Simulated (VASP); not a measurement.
# CsVBr3 (P6_3/mmc) in VASP: single point with PBEsol+U

Aim: the single point of CsVBr3 with PBEsol+U.

Everything below comes from runs of VASP 6.6.1. Logs are shortened: lines on timing, memory, paths and dates and some standing lists are left out, and cuts for length are marked.

## (1) The cell of the first run

It takes space group P6_3/mmc (No. 194, hexagonal). Conventional cell: a = 7.482 Å, b = 7.482 Å, c = 6.436 Å, α = 90.00°, β = 90.00°, γ = 120.00°. Cs (site symmetry -6m2) has 12 Br at 3.74 to 3.92 Å and 6 V at 4.61 Å within 4.9 Å. V (site symmetry -3m) has 6 Br at 2.62 Å and 2 V at 3.22 Å within 3.5 Å. Within 4.0 Å of Br (site symmetry mm2) lie 2 V at 2.62 Å and 8 Br at 3.59 to 3.89 Å and 4 Cs at 3.74 to 3.92 Å.

## (2) Single point, PBEsol+U, collinear spin, ferromagnetic start

Contents of INCAR:

```
ALGO = Normal
EDIFF = 1E-6
ENCUT = 520
GGA = PS
ISIF = 2
ISMEAR = 0
ISPIN = 2
KPAR = 4
LASPH = T
LCHARG = F
LDAU = T
LDAUJ = 0 0 0
LDAUL = -1 2 -1
LDAUPRINT = 1
LDAUTYPE = 2
LDAUU = 0 1.6 0
LMAXMIX = 4
LORBIT = 11
LREAL = F
LWAVE = F
MAGMOM = 0 0 2 2 0 0 0 0 0 0
NBANDS = 58
NELM = 150
PREC = Accurate
SIGMA = 0.01
```

Contents of KPOINTS:

```
k-points
0
Gamma
  6 6 6
```

Contents of POSCAR:

```
CsVBr3
1.0
    7.4817225406      0.0000000000      0.0000000000
   -3.7408612703      6.4793617842      0.0000000000
    0.0000000000      0.0000000000      6.4356034222
Cs V Br
2 2 6
Direct
    0.3333333333      0.6666666667      0.7500000000
    0.6666666667      0.3333333333      0.2500000000
    0.0000000000      0.0000000000      0.0000000000
    0.0000000000      0.0000000000      0.5000000000
    0.1600051659      0.3200103317      0.2500000000
    0.8399948341      0.1600051659      0.7500000000
    0.6799896683      0.8399948341      0.2500000000
    0.8399948341      0.6799896683      0.7500000000
    0.1600051659      0.8399948341      0.2500000000
    0.3200103317      0.1600051659      0.7500000000
```

Potentials or basis: VASP PAW PBE potentials, release 64 (Cs_sv, V_sv, Br).

Run with:

```
$ cat potpaw_PBE.64/Cs_sv/POTCAR potpaw_PBE.64/V_sv/POTCAR potpaw_PBE.64/Br/POTCAR > POTCAR
$ mpirun -np 4 vasp_std > vasp.out
```

OUTCAR:

```text
EDIFF = 1E-6
   ENCUT = 520
   GGA = PS
   ISIF = 2
   ISMEAR = 0
   ISPIN = 2
   LASPH = T
   LORBIT = 11
   LREAL = F
   NELM = 150
   PREC = Accurate

 ion  position               nearest neighbor table
   1  0.333  0.667  0.750-
   2  0.667  0.333  0.250-
   3  0.000  0.000  0.000-   5 2.62   8 2.62   7 2.62  10 2.62   9 2.62   6 2.62
   4  0.000  0.000  0.500-   5 2.62   8 2.62   7 2.62  10 2.62   9 2.62   6 2.62
   5  0.160  0.320  0.250-   3 2.62   4 2.62
   6  0.840  0.160  0.750-   3 2.62   4 2.62
   7  0.680  0.840  0.250-   3 2.62   4 2.62
   8  0.840  0.680  0.750-   3 2.62   4 2.62
   9  0.160  0.840  0.250-   3 2.62   4 2.62
  10  0.320  0.160  0.750-   3 2.62   4 2.62

  LATTYP: Found a hexagonal cell.
 ALAT       =     7.4817225406
 C/A-ratio  =     0.8601767023

  Lattice vectors:

 A1 = (   7.4817225406,   0.0000000000,   0.0000000000)
 A2 = (  -3.7408612703,   6.4793617842,   0.0000000000)
 A3 = (   0.0000000000,   0.0000000000,   6.4356034222)

Analysis of symmetry for initial positions (statically):
=====================================================================
 Subroutine PRICEL returns:
 Original cell was already a primitive cell.

 Routine SETGRP: Setting up the symmetry group for a
 hexagonal supercell.

 Subroutine GETGRP returns: Found 24 space group operations
 (whereof 12 operations were pure point group operations)
 out of a pool of 24 trial point group operations.

The static configuration has the point symmetry D_3d.
 The point group associated with its full space group is D_6h.

Analysis of symmetry for dynamics (positions and initial velocities):
=====================================================================
 Subroutine PRICEL returns:
 Original cell was already a primitive cell.

 Routine SETGRP: Setting up the symmetry group for a
 hexagonal supercell.

 Subroutine GETGRP returns: Found 24 space group operations
 (whereof 12 operations were pure point group operations)
 out of a pool of 24 trial point group operations.

The dynamic configuration has the point symmetry D_3d.
 The point group associated with its full space group is D_6h.

Analysis of structural, dynamic, and magnetic symmetry:
[... 235 lines left out ...]
  o =  0.8583  v =  0.0000  0.0000  1.0000  0.0000 -0.0000  0.0000  0.0000  0.0000  0.0000  0.0000      0.0000  0.0000  0.0000  0.0000  0.0000  0.0000  0.0000  0.0000  0.0000  0.0000

 number of electron      85.9999992 magnetization       6.0003052

 Free energy of the ion-electron system (eV)
  ---------------------------------------------------
  ext. energy  EPLUGINS =         0.00000000
  ---------------------------------------------------
  free energy    TOTEN  =       -43.11804021 eV

  energy without entropy =      -43.11804021  energy(sigma->0) =      -43.11804021

 E-fermi :   3.0490     XC(G=0):  -8.6988

 val. band max:        2.9491286925   @ k =   0.3333   0.3333   0.0000
 cond. band min:       4.3123139235   @ k =   0.0000   0.0000   0.0000
 fundamental gap:      1.3631852310
 Fermi energy:         3.0489897493

 spin component 1

 k-point     1 :       0.0000    0.0000    0.0000
  band No.  band energies     occupation
      1     -61.6543      1.00000
      2     -61.6476      1.00000
      3     -35.7263      1.00000
      4     -35.6557      1.00000
      5     -35.6557      1.00000
      6     -35.6451      1.00000
[... 2777 lines left out ...]
     54       7.2452      0.00000
     55       7.4219      0.00000

 [... further k-points ...]

 [bands above 55 left out]

------------------------ aborting loop because EDIFF is reached ----------------------------------------

  FORCE on cell =-STRESS in cart. coord.  units (eV):
  Direction    XX          YY          ZZ          XY          YZ          ZX
  --------------------------------------------------------------------------------------
  -------------------------------------------------------------------------------------
  Total        0.1692738      0.1692738      0.0095460      0.0000000     -0.0000000      0.0000000
  in kB        0.8693149      0.8693149      0.0490239      0.0000000     -0.0000000      0.0000000
  external PRESSURE =       0.5958846 kB  Pullay stress =       0.0000000 kB

 VOLUME and BASIS-vectors are now :
 -----------------------------------------------------------------------------
  energy-cutoff  :      520.00
  volume of cell :      311.98
      direct lattice vectors                 reciprocal lattice vectors
     7.481722541  0.000000000  0.000000000     0.133659060  0.077168094  0.000000000
    -3.740861270  6.479361784  0.000000000     0.000000000  0.154336188  0.000000000
     0.000000000  0.000000000  6.435603422     0.000000000  0.000000000  0.155385585

 POSITION                                       TOTAL-FORCE (eV/Angst)
 -----------------------------------------------------------------------------------
     -0.00000      4.31957      4.82670         0.000000      0.000000     -0.000000
      3.74086      2.15979      1.60890         0.000000     -0.000000      0.000000
      0.00000      0.00000      0.00000         0.000000      0.000000     -0.000000
      0.00000      0.00000      3.21780         0.000000      0.000000     -0.000000
      0.00000      2.07346      1.60890         0.000000      0.018497     -0.000000
      5.68605      1.03673      4.82670        -0.016019      0.009249     -0.000000
      1.94519      5.44263      1.60890        -0.016019     -0.009249     -0.000000
      3.74086      4.40590      4.82670         0.000000     -0.018497      0.000000
     -1.94519      5.44263      1.60890         0.016019     -0.009249      0.000000
      1.79567      1.03673      4.82670         0.016019      0.009249     -0.000000
 -----------------------------------------------------------------------------------
    total drift:                               -0.000001      0.000000      0.000000

  FREE ENERGIE OF THE ION-ELECTRON SYSTEM (eV)
  ---------------------------------------------------
  free  energy   TOTEN  =       -43.1180402070 eV

  energy  without entropy=      -43.1180402070  energy(sigma->0) =      -43.11804021

 total charge

# of ion       s       p       d       tot
------------------------------------------
    1        1.842   4.693   0.024   6.560
    2        1.842   4.693   0.024   6.560
    3        2.159   6.110   3.093  11.362
    4        2.159   6.110   3.093  11.362
    5        1.598   3.266   0.016   4.880
    6        1.598   3.266   0.016   4.880
    7        1.598   3.266   0.016   4.880
    8        1.598   3.266   0.016   4.880
    9        1.598   3.266   0.016   4.880
   10        1.598   3.266   0.016   4.880
--------------------------------------------------
tot         17.591  41.206   6.331  65.127

 magnetization (x)

# of ion       s       p       d       tot
------------------------------------------
    1        0.000  -0.000   0.001   0.001
    2        0.000  -0.000   0.001   0.001
    3        0.021   0.018   2.609   2.648
    4        0.021   0.018   2.609   2.648
    5       -0.001  -0.018   0.007  -0.011
    6       -0.001  -0.018   0.007  -0.011
    7       -0.001  -0.018   0.007  -0.011
    8       -0.001  -0.018   0.007  -0.011
    9       -0.001  -0.018   0.007  -0.011
   10       -0.001  -0.018   0.007  -0.011
--------------------------------------------------
tot          0.036  -0.069   5.262   5.230
```

OSZICAR:

```text
N       E                     dE             d eps       ncg     rms          rms(c)
DAV:   1     0.783236244717E+03    0.78324E+03   -0.39332E+04  7352   0.132E+03
DAV:   2     0.367412265646E+02   -0.74650E+03   -0.72051E+03  8146   0.308E+02
DAV:   3    -0.409416035589E+02   -0.77683E+02   -0.76910E+02  7912   0.985E+01
DAV:   4    -0.427576753812E+02   -0.18161E+01   -0.18103E+01  8060   0.161E+01
DAV:   5    -0.427820085251E+02   -0.24333E-01   -0.24304E-01  7916   0.196E+00    0.172E+01
DAV:   6    -0.427532293507E+02    0.28779E-01   -0.22478E+01  8074   0.194E+01    0.120E+01
DAV:   7    -0.429613966383E+02   -0.20817E+00   -0.23291E+00  7794   0.995E+00    0.526E+00
DAV:   8    -0.431035091961E+02   -0.14211E+00   -0.62375E-01  7854   0.370E+00    0.297E+00
DAV:   9    -0.431031432210E+02    0.36598E-03   -0.91005E-02  7536   0.147E+00    0.126E+00
DAV:  10    -0.431153544398E+02   -0.12211E-01   -0.26462E-02  8360   0.714E-01    0.303E-01
DAV:  11    -0.431174277269E+02   -0.20733E-02   -0.34131E-03  7680   0.235E-01    0.124E-01
DAV:  12    -0.431179057380E+02   -0.47801E-03   -0.62163E-04  7550   0.113E-01    0.600E-02
DAV:  13    -0.431179797128E+02   -0.73975E-04   -0.56372E-05  7822   0.342E-02    0.349E-02
DAV:  14    -0.431180274517E+02   -0.47739E-04   -0.31276E-05  6722   0.211E-02    0.133E-02
DAV:  15    -0.431180394747E+02   -0.12023E-04   -0.18764E-05  7142   0.148E-02    0.453E-03
DAV:  16    -0.431180402070E+02   -0.73229E-06   -0.98534E-07  5240   0.376E-03
   1 F= -.43118040E+02 E0= -.43118040E+02  d E =-.440310E-47  mag=     5.9999
```

stdout:

```text
POSCAR found type information on POSCAR CsV Br
 POSCAR found :  3 types and      10 ions
 scaLAPACK will be used
 -----------------------------------------------------------------------------
|                                                                             |
|                                                                             |
|     You enforced a specific xc type in the INCAR file but a different       |
|     I HOPE YOU KNOW WHAT YOU ARE DOING!                                     |
|                                                                             |
 -----------------------------------------------------------------------------

 LDA part: xc-table for (Slater+PW92), standard interpolation
 POSCAR, INCAR and KPOINTS ok, starting setup
 FFT: planning ... GRIDC
 FFT: planning ... GRID_SOFT
 FFT: planning ... GRID
 WAVECAR not read
 entering main loop
```

It took 7.6 min on 4 MPI ranks of Intel Xeon Platinum 8259CL at 2.50GHz (Skylake/Cascade Lake), shared host; peak memory 1 GiB.

What came out:

| Quantity | Value |
| --- | --- |
| Free energy | -43.1180 eV |
| Pressure | 0.1 GPa |
| Largest force | 0.018 eV/Å |
| Band gap on the k mesh | 1.36 eV (least direct gap 1.37 eV) |
| Net moment | 6.00 μB per cell |
| Site moments | Cs +0.00; V +2.65; Br -0.01 μB |
| Valence electrons inside the program's atomic spheres | Cs 6.56; V 11.36; Br 4.88 |

Forces in eV/Å, atoms in the order of the input:
```
Cs   0.000  0.000  0.000
Cs   0.000  0.000  0.000
V    0.000  0.000  0.000
V    0.000  0.000  0.000
Br   0.000  0.018  0.000
Br  -0.016  0.009  0.000
Br  -0.016 -0.009  0.000
Br   0.000 -0.018  0.000
Br   0.016 -0.009  0.000
Br   0.016  0.009  0.000
```

Levels at points of the mesh, in eV from the valence-band top:
Spin up:
| k point | band 43 | band 44 | band 45 | band 46 | band 47 | band 48 | band 49 | band 50 |
| --- | --- | --- | --- | --- | --- | --- | --- | --- |
| (0.00, 0.00, 0.00) | -0.84 | -0.68 | -0.68 | -0.01 | 1.45 | 1.45 | 2.06 | 2.26 |
| (0.50, 0.00, 0.00) | -0.84 | -0.67 | -0.46 | 0.00 | 1.50 | 1.57 | 1.69 | 2.26 |
| (0.00, 0.00, 0.50) | -0.79 | -0.79 | -0.79 | -0.79 | 1.87 | 1.87 | 1.87 | 1.87 |
| (0.50, 0.00, 0.50) | -0.70 | -0.70 | -0.66 | -0.66 | 1.52 | 1.52 | 1.84 | 1.84 |
Spin down:
```csv
k point,band 38,band 39,band 40,band 41,band 42,band 43
"(0.00, 0.00, 0.00)",-2.65,-2.65,-2.42,1.36,2.29,2.31
"(0.50, 0.00, 0.00)",-2.81,-2.78,-2.71,1.55,2.55,2.65
"(0.00, 0.00, 0.50)",-2.73,-2.73,-2.73,2.44,2.44,2.65
"(0.50, 0.00, 0.50)",-3.17,-2.79,-2.79,2.59,2.59,2.67
```

Eigenvalues of the final occupation matrices:
```tsv
site	spin	trace	eigenvalues
site 3 d	1	2.87	0.15 0.15 0.86 0.86 0.86
site 3 d	2	0.25	0.02 0.02 0.02 0.10 0.10
site 4 d	1	2.87	0.15 0.15 0.86 0.86 0.86
site 4 d	2	0.25	0.02 0.02 0.02 0.10 0.10
```

Caveat: the PAW data sets were made with another functional, which shifts forces and pressure a little; spin-orbit coupling is left out, which moves the levels of the heavy elements. The state reached can hang on the start; a lower one may exist.
